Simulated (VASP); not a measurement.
# Mg3CdO4 (P1) in VASP: further runs

The runs below take Mg3CdO4 through single point, with PBEsol.

Program: VASP 6.6.1. These are calculated values, not measurements. Logs are shortened: lines on timing, memory, paths and dates and some standing lists are left out, and cuts for length are marked.

**1. The cell of the first run**

The typed cell holds 16 atoms: a = 6.371 Å, b = 6.371 Å, c = 6.371 Å, α = 60.00°, β = 60.00°, γ = 60.00°.

**2. Single point, PBEsol**

Contents of INCAR:

```
SYSTEM = Mg3CdO4
PREC     = Accurate       ! precision mode
ENCUT    = 520            ! plane-wave cutoff, eV
EDIFF    = 1E-7           ! SCF threshold, eV
ISMEAR   = -1             ! smearing method
SIGMA    = 0.1034         ! smearing width, eV
LREAL    = Auto         
LASPH    = .True.         ! aspherical terms in the spheres
NELM     = 60             ! most SCF steps
ALGO     = Normal         ! electronic algorithm
ISIF     = 2              ! what is computed and relaxed
LWAVE    = .False.        ! write WAVECAR
LCHARG   = .False.        ! write CHGCAR
GGA      = PS             ! functional
NBANDS   = 56             ! bands
```

Contents of KPOINTS:

```
Automatic mesh
0
Gamma
  2 2 2
  0.5 0.5 0.5
```

Contents of POSCAR:

```
Mg3CdO4
1.0
   -4.5051561446      4.5051561446      0.0000000000
    0.0000000000      4.5051561446     -4.5051561446
   -4.5051561446      0.0000000000     -4.5051561446
Mg Cd O
6 2 8
Direct
   -0.0348216566      0.5092547131      0.0224509422
    0.5138096052     -0.0240596544      0.4886542063
    0.4658931750      0.4769194299      0.0440869292
    0.0505162291     -0.0563855040      0.5066711179
    0.5192167430      0.0143969483     -0.0391230613
    0.0230464820      0.4871384985      0.5117835933
    0.5118936894      0.4905854379      0.4974309276
   -0.0120272191      0.0236829749     -0.0158816915
    0.2208232008      0.7485958071      0.2801942839
    0.7481924914      0.2952303888      0.7666082793
    0.7159501017      0.7456205495      0.7766880631
    0.2273000018      0.2737760824      0.2556026835
    0.7506208201      0.2772325664      0.2376432616
    0.2555140073      0.7054573466      0.7673197974
    0.7719209697      0.7455447474      0.2521243357
    0.2534028707      0.2491688332      0.7410137169
```

Potentials or basis: VASP PAW PBE potentials, release 64 (Mg, Cd, O).

Launch:

```console
$ cat potpaw_PBE.64/Mg/POTCAR potpaw_PBE.64/Cd/POTCAR potpaw_PBE.64/O/POTCAR > POTCAR
$ mpirun -np 1 vasp_std > vasp.out
```

OUTCAR:

```text
SYSTEM = Mg3CdO4
   PREC = Accurate
   ENCUT = 520
   EDIFF = 1E-7
   ISMEAR = -1
   LREAL = Auto
   LASPH = .True.
   NELM = 60
   ISIF = 2
   GGA = PS

 ion  position               nearest neighbor table
   1  0.965  0.509  0.022-  13 2.01  15 2.11  14 2.21  11 2.23  12 2.23  16 2.44   7 2.96   5 3.05
                             4 3.06   8 3.15   6 3.15   3 3.16   3 3.22   8 3.23   6 3.25   5 3.36
   2  0.514  0.976  0.489-  15 2.11  11 2.23  12 2.36  16 2.37  14 2.38  13 2.44   4 3.00   3 3.03
                             7 3.07   8 3.13   5 3.16   6 3.19   6 3.20   5 3.23   8 3.26   7 3.30
   3  0.466  0.477  0.044-  12 1.99  10 2.12  13 2.19  14 2.21   9 2.29  11 2.34   6 2.91   2 3.03
                             5 3.08   7 3.09   8 3.13   1 3.16   1 3.22   8 3.28   7 3.31   5 3.36
   4  0.051  0.944  0.507-   9 1.92  14 2.11  12 2.34  11 2.44  13 2.58  10 2.77   7 2.91   6 2.98
                             2 3.00   1 3.06   8 3.13   5 3.17   5 3.26   8 3.31   1 3.38   2 3.38
   5  0.519  0.014  0.961-  11 2.07  16 2.19  10 2.33  15 2.45  12 2.50   9 2.55   7 2.99   1 3.05
                             3 3.08   8 3.09   2 3.16   4 3.17   2 3.23   4 3.26   8 3.28   1 3.36
   6  0.023  0.487  0.512-  16 2.07   9 2.08  10 2.12  12 2.13  15 2.30  11 2.38   3 2.91   4 2.98
                             8 2.99   7 3.08   1 3.15   2 3.19   2 3.20   1 3.25   7 3.29   4 3.39
   7  0.512  0.491  0.497-  13 2.14  14 2.19  16 2.25   9 2.30  10 2.31  15 2.32   4 2.91   1 2.96
                             5 2.99   2 3.07   6 3.08   3 3.09   6 3.29   2 3.30   3 3.31   5 3.38
   8  0.988  0.024  0.984-  10 2.08  16 2.22  15 2.24  13 2.29   9 2.39  14 2.43   6 2.99   5 3.09
                             3 3.13   2 3.13   4 3.13   1 3.15   1 3.23   2 3.26   3 3.28   5 3.28
   9  0.221  0.749  0.280-   4 1.92   6 2.08   3 2.29   7 2.30   8 2.39   5 2.55
  10  0.748  0.295  0.767-   8 2.08   3 2.12   6 2.12   7 2.31   5 2.33   4 2.77
  11  0.716  0.746  0.777-   5 2.07   2 2.23   1 2.23   3 2.34   6 2.38   4 2.44
  12  0.227  0.274  0.256-   3 1.99   6 2.13   1 2.23   4 2.34   2 2.36   5 2.50
  13  0.751  0.277  0.238-   1 2.01   7 2.14   3 2.19   8 2.29   2 2.44   4 2.58
  14  0.256  0.705  0.767-   4 2.11   7 2.19   3 2.21   1 2.21   2 2.38   8 2.43
  15  0.772  0.746  0.252-   2 2.11   1 2.11   8 2.24   6 2.30   7 2.32   5 2.45
  16  0.253  0.249  0.741-   6 2.07   5 2.19   8 2.22   7 2.25   2 2.37   1 2.44

  LATTYP: Found a face centered cubic cell.
 ALAT       =     9.0103122892

  Lattice vectors:

 A1 = (  -4.5051561446,   4.5051561446,   0.0000000000)
 A2 = (   0.0000000000,   4.5051561446,  -4.5051561446)
 A3 = (  -4.5051561446,   0.0000000000,  -4.5051561446)

Analysis of symmetry for initial positions (statically):
=====================================================================
 Subroutine PRICEL returns:
 Original cell was already a primitive cell.

 Routine SETGRP: Setting up the symmetry group for a
 face centered cubic supercell.

 Subroutine GETGRP returns: Found  1 space group operations
 (whereof  1 operations were pure point group operations)
 out of a pool of 48 trial point group operations.

The static configuration has the point symmetry C_1 .

Analysis of symmetry for dynamics (positions and initial velocities):
=====================================================================
 Subroutine PRICEL returns:
 Original cell was already a primitive cell.

 Routine SETGRP: Setting up the symmetry group for a
 face centered cubic supercell.

 Subroutine GETGRP returns: Found  1 space group operations
 (whereof  1 operations were pure point group operations)
 out of a pool of 48 trial point group operations.

The dynamic configuration has the point symmetry C_1 .

 Subroutine INISYM returns: Found  1 space group operations
 (whereof  1 operations are pure point group operations),
 and found     1 'primitive' translations

----------------------------------------------------------------------------------------

                                     Primitive cell

  volume of cell :     182.8772

  direct lattice vectors                    reciprocal lattice vectors
    -4.505156145  4.505156145  0.000000000    -0.110983945  0.110983945  0.110983945
     0.000000000  4.505156145 -4.505156145     0.110983945  0.110983945 -0.110983945
    -4.505156145  0.000000000 -4.505156145    -0.110983945 -0.110983945 -0.110983945

  length of vectors
     6.371252920  6.371252920  6.371252920     0.192229831  0.192229831  0.192229831

  position of ions in fractional coordinates (direct lattice)
     0.965178343  0.509254713  0.022450942
     0.513809605  0.975940346  0.488654206
     0.465893175  0.476919430  0.044086929
     0.050516229  0.943614496  0.506671118
     0.519216743  0.014396948  0.960876939
     0.023046482  0.487138499  0.511783593
[... 8 lines left out ...]
     0.771920970  0.745544747  0.252124336
     0.253402871  0.249168833  0.741013717

  ion indices of the primitive-cell ions
   primitive index   ion index
                 1           1
                 2           2
                 3           3
                 4           4
                 5           5
                 6           6
[... 8 lines left out ...]
                15          15
                16          16

----------------------------------------------------------------------------------------

 KPOINTS: Automatic mesh

Automatic generation of k-mesh.
 Grid dimensions read from file:
 generate k-points for:    2    2    2

 Generating k-lattice:

  Cartesian coordinates                     Fractional coordinates (reciprocal lattice)
    -0.055491972  0.055491972  0.055491972     0.500000000  0.000000000  0.000000000
     0.055491972  0.055491972 -0.055491972     0.000000000  0.500000000  0.000000000
    -0.055491972 -0.055491972 -0.055491972     0.000000000  0.000000000  0.500000000

  Length of vectors
     0.096114915  0.096114915  0.096114915

  Shift w.r.t. Gamma in fractional coordinates (k-lattice)
     0.500000000  0.500000000  0.500000000

 Subroutine IBZKPT returns following result:
 ===========================================

 Found     16 irreducible k-points:

 Following reciprocal coordinates:
            Coordinates               Weight
  0.250000  0.250000  0.250000      2.000000
  0.250000  0.000000  0.000000      2.000000
  0.000000  0.000000 -0.250000      2.000000
  0.000000  0.250000  0.000000      2.000000
 -0.250000  0.250000  0.250000      2.000000
  0.250000 -0.250000  0.250000      2.000000
[... 8 lines left out ...]
  0.000000  0.250000  0.500000      2.000000
  0.500000  0.250000  0.000000      2.000000
   k-points           NKPTS =     16   k-points in BZ     NKDIM =     16   number of bands    NBANDS=     56
   number of dos      NEDOS =    301   number of ions     NIONS =     16
   total plane-waves  NPLWV = 110592
   dimension x,y,z NGX =    48 NGY =   48 NGZ =   48
   dimension x,y,z NGXF=    96 NGYF=   96 NGZF=   96
   ions per type =               6   2   8
   NGX,Y,Z   is equivalent  to a cutoff of  12.52, 12.52, 12.52 a.u.
   NGXF,Y,Z  is equivalent  to a cutoff of  25.05, 25.05, 25.05 a.u.
 SYSTEM =  Mg3CdO4
   PREC   = accura    normal or accurate (medium, high low for compatibility)
   ISTART =      0    job   : 0-new  1-cont  2-samecut
   ICHARG =      2    charge: 1-file 2-atom 10-const
   ISPIN  =      1    spin polarized calculation?
   LNONCOLLINEAR =      F non collinear calculations
   LSORBIT =      F    spin-orbit coupling
   LASPH  =      T    aspherical Exc in radial PAW
   ENCUT  =  520.0 eV  38.22 Ry    6.18 a.u.  11.85 11.85 11.85*2*pi/ulx,y,z
   NELM   =     60;   NELMIN=  2; NELMDL= -5     # of ELM steps
   EDIFF  = 0.1E-06   stopping-criterion for ELM
   LREAL  =      T    real-space projection
   EDIFFG = 0.1E-05   stopping-criterion for IOM
   NSW    =      0    number of steps for IOM
   IBRION =     -1    ionic relax: 0-MD 1-quasi-New 2-CG
   NFREE  =      0    steps in history (QN), initial steepest desc. (CG)
   ISIF   =      2    stress and relaxation
   ISYM   =      2    0-nonsym 1-usesym 2-fastsym
   POTIM  = 0.5000    time-step for ionic-motion
   TEBEG  =    0.0;   TEEND  =   0.0 temperature during run
   PSTRESS=    0.0 pullay stress
   NELECT =      84.0000    total number of electrons
   NUPDOWN=      -1.0000    fix difference up-down
   EMIN   =  10.00;   EMAX   =-10.00  energy-range for DOS
   EFERMI =   0.00;   METHOD = LEGACY
   ISMEAR =    -1;   SIGMA  =   0.10  broadening in eV -4-tet -1-fermi 0-gaus
   EFERMI_NEDOS =   21; number of points for ismear=-14 and -15
   IALGO  =     38    algorithm
   IMIX   =      4    mixing-type and parameters
     AMIX     =   0.40;   BMIX     =  1.00
     AMIX_MAG =   1.60;   BMIX_MAG =  1.00
  volume/ion in A,a.u.               =      11.43        77.13
  Fermi-wavevector in a.u.,A,eV,Ry     =   1.263130  2.386970 21.708063  1.595498
  Thomas-Fermi vector in A             =   2.396503
   LORBIT       =      0    0 simple, 1 ext, 2 COOP (PROOUT), +10 PAW based schemes
   GGA     = PS    functional components
   LHFCALC =     F    Hartree Fock is set to
   AEXX    =    0.0000 exact exchange contribution
   IVDW    =     0    specifies the selected vdW correction
   LEPSILON=     F    determine dielectric tensor
   LRPA    =     F    only Hartree local field effects (RPA)
 non-spin polarized calculation
  energy-cutoff  :      520.00
  volume of cell :      182.88
 maximum number of plane-waves:      4918
   NGX = 23   NGY = 23   NGZ = 23

 number of electron      83.9999998 magnetization

 Free energy of the ion-electron system (eV)
  ---------------------------------------------------
  ext. energy  EPLUGINS =         0.00000000
  ---------------------------------------------------
  free energy    TOTEN  =       -88.03026465 eV

  energy without entropy =      -88.03021365  energy(sigma->0) =      -88.03023915

 E-fermi :   3.9386     XC(G=0): -10.9348

 val. band max:        2.7815937311   @ k =   0.5000   0.2500   0.0000
 cond. band min:       4.9711372189   @ k =   0.2500   0.0000   0.0000
 fundamental gap:      2.1895434878
 Fermi energy:         3.9385794528

 k-point     1 :       0.2500    0.2500    0.2500
  band No.  band energies     occupation
      1     -14.6863      2.00000
      2     -14.0423      2.00000
      3     -13.9410      2.00000
      4     -13.8782      2.00000
      5     -13.8471      2.00000
      6     -13.8168      2.00000
[... 46 lines left out ...]
     53      11.2722      0.00000
     54      11.5705      0.00000

 k-point     2 :       0.2500    0.0000    0.0000
  band No.  band energies     occupation
      1     -14.6864      2.00000
      2     -14.0502      2.00000
      3     -13.9236      2.00000
      4     -13.8825      2.00000
      5     -13.8449      2.00000
      6     -13.8209      2.00000
[... 46 lines left out ...]
     53      11.2358      0.00000
     54      11.5371      0.00000
[... 739 lines left out ...]
     53      11.4626      0.00000
     54      11.5692      0.00000

 k-point    16 :       0.5000    0.2500    0.0000
  band No.  band energies     occupation
      1     -14.4251      2.00000
      2     -14.2309      2.00000
      3     -14.0291      2.00000
      4     -13.9326      2.00000
      5     -13.8687      2.00000
      6     -13.8130      2.00000
[... 46 lines left out ...]
     53      11.2590      0.00000
     54      11.6070      0.00000
 [bands above 54 left out]

------------------------ aborting loop because EDIFF is reached ----------------------------------------

  FORCE on cell =-STRESS in cart. coord.  units (eV):
  Direction    XX          YY          ZZ          XY          YZ          ZX
  --------------------------------------------------------------------------------------
  -------------------------------------------------------------------------------------
  Total       -7.7979282     -6.2482496     -3.9597556      0.3461834      0.2278298     -0.2097762
  in kB      -68.3172339    -54.7405820    -34.6912080      3.0328946      1.9960044     -1.8378378
  external PRESSURE =     -52.5830080 kB  Pullay stress =       0.0000000 kB

 VOLUME and BASIS-vectors are now :
 -----------------------------------------------------------------------------
  energy-cutoff  :      520.00
  volume of cell :      182.88
      direct lattice vectors                 reciprocal lattice vectors
    -4.505156145  4.505156145  0.000000000    -0.110983945  0.110983945  0.110983945
     0.000000000  4.505156145 -4.505156145     0.110983945  0.110983945 -0.110983945
    -4.505156145  0.000000000 -4.505156145    -0.110983945 -0.110983945 -0.110983945

 POSITION                                       TOTAL-FORCE (eV/Angst)
 -----------------------------------------------------------------------------------
     -4.44942      6.64255     -2.39542        -0.430581      0.461444      0.312201
     -4.51626      6.71156     -6.59823        -0.819949      0.052253     -0.525229
     -2.29754      4.24752     -2.34722         0.552263      1.706359      0.118141
     -2.51022      4.47871     -6.53376         0.859375      0.213998     -1.048653
     -6.66805      2.40401     -4.39376         0.330971     -0.494816     -0.227505
     -2.40949      2.29846     -4.50030         0.854258     -0.666501     -0.312111
[... 8 lines left out ...]
     -4.61348      6.83642     -4.49466         0.893582     -0.378248     -0.547298
     -4.48000      2.26416     -4.46093        -0.616666     -0.019746      0.276622
 -----------------------------------------------------------------------------------
    total drift:                                0.002644      0.001518     -0.000704

  FREE ENERGIE OF THE ION-ELECTRON SYSTEM (eV)
  ---------------------------------------------------
  free  energy   TOTEN  =       -88.0302646535 eV

  energy  without entropy=      -88.0302136479  energy(sigma->0) =      -88.03023915
```

Wall time 11 min (1 thread of Intel Xeon 8259CL, shared host); peak memory 0.38 GiB.

What came out:

- Free energy: -88.0303 eV
- Pressure: -5.3 GPa
- Largest force: 2.075 eV/Å
- Band gap on the k mesh: 2.19 eV (least direct gap 2.20 eV)

Forces in eV/Å, atoms in the order of the input:
```
Mg  -0.431  0.461  0.312
Mg  -0.820  0.052 -0.525
Mg   0.552  1.706  0.118
Mg   0.859  0.214 -1.049
Mg   0.331 -0.495 -0.228
Mg   0.854 -0.667 -0.312
Cd  -0.601  0.243 -0.133
Cd  -2.008 -0.235  0.467
O    0.204  0.329  0.888
O    1.304 -1.249  0.759
O   -0.202  1.444 -0.300
O   -1.185 -0.810  0.896
O   -0.120 -1.064  0.544
O    0.985  0.468 -1.167
O    0.894 -0.378 -0.547
O   -0.617 -0.020  0.277
```

Levels at points of the mesh, in eV from the valence-band top:
```
           k point  band 38  band 39  band 40  band 41  band 42  band 43  band 44  band 45  band 46  band 47
(0.25, 0.25, 0.25)    -1.37    -1.14    -0.99    -0.16    -0.06     2.20     4.68     5.19     5.62     5.88
```

Caveat: the k points lie up to 0.60 Å⁻¹ apart; the atoms stand as in a frame of molecular dynamics; the PAW data sets were made with another functional, which shifts forces and pressure a little; a shifted mesh leaves out Γ, where band edges can lie.

**3. Single point, PBEsol**

Contents of INCAR:

```
  ALGO = Normal
  EDIFF = 1E-7
  ENCUT = 520
  GGA = PS
  ISIF = 2
  ISMEAR = -1
  LASPH = True
  LCHARG = True
  LELF = True
  LREAL = Auto
  LVHAR = True
  LWAVE = False
  NBANDS = 56
  NELM = 80
  PREC = Accurate
  SIGMA = 0.1034
```

KPOINTS is that of step 2.

Contents of POSCAR:

```
Mg3CdO4
1.0
   -4.5051561446      4.5051561446      0.0000000000
    0.0000000000      4.5051561446     -4.5051561446
   -4.5051561446      0.0000000000     -4.5051561446
Mg Cd O
6 2 8
Direct
   -0.0412670491      0.5114691758      0.0376460870
    0.5300586535     -0.0446186533      0.5073107184
    0.4588117334      0.5002771109      0.0357156322
    0.0585062962     -0.0570819283      0.5039379163
    0.5085329845      0.0329656721     -0.0567390989
    0.0054394341      0.4842956448      0.5244685032
    0.5260470279      0.4810499193      0.4964442803
   -0.0134839944      0.0340191317     -0.0227815633
    0.2283113985      0.7312753197      0.2645205764
    0.6988793283      0.2996161413      0.7686243027
    0.7445253599      0.7802954853      0.7600344783
    0.2495693743      0.2032615454      0.2949211875
    0.7389597371      0.2488100221      0.2454429912
    0.2092249347      0.7464194119      0.7776389736
    0.7341763290      0.7716049985      0.2516363393
    0.2775738420      0.2232691760      0.7427233136
```

Potentials or basis: VASP PAW PBE potentials, release 64 (Mg, Cd, O).

Launch:

```console
$ cat potpaw_PBE.64/Mg/POTCAR potpaw_PBE.64/Cd/POTCAR potpaw_PBE.64/O/POTCAR > POTCAR
$ mpirun -np 1 vasp_std > vasp.out
```

Wall time 11 min (1 thread of Intel Xeon 8259CL, shared host); peak memory 0.38 GiB.

Results (log left out):

```yaml
Free_energy: -88.2664 eV
Pressure: -4.7 GPa
Largest_force: 2.130 eV/Å
Band_gap_on_the_k_mesh: 2.31 eV (least direct gap 2.33 eV)
```

Forces in eV/Å, atoms in the order of the input:
```
Mg   0.104  0.510  0.138
Mg   0.891  0.540 -0.921
Mg  -0.131 -0.232  0.259
Mg   1.110 -0.042  0.099
Mg  -1.348 -0.534 -1.061
Mg   0.092  0.226  0.380
Cd   2.089 -0.162 -0.383
Cd  -0.854 -0.839  0.142
O   -0.444 -0.179  0.053
O   -1.789  0.362 -0.354
O   -0.137 -0.402  1.285
O    1.073  0.512 -0.471
O    0.111  0.597 -0.193
O   -1.195 -0.002  0.658
O   -0.501 -0.380  0.802
O    0.928  0.026 -0.431
```

Stress tensor (GPa, compression positive):
```
-3.74 -0.09  0.67
-0.09 -6.79  0.49
 0.67  0.49 -3.59
```

Levels at points of the mesh, in eV from the valence-band top:
```csv
k point,band 39,band 40,band 41,band 42,band 43,band 44,band 45,band 46
"(0.25, 0.25, 0.25)",-1.04,-0.89,-0.20,-0.02,2.31,4.93,5.56,5.85
```

Caveat: the k points lie up to 0.60 Å⁻¹ apart; the atoms stand as in a frame of molecular dynamics; the PAW data sets were made with another functional, which shifts forces and pressure a little; a shifted mesh leaves out Γ, where band edges can lie. A k mesh can miss the band edges.

(Continued in part 2 of 2.)
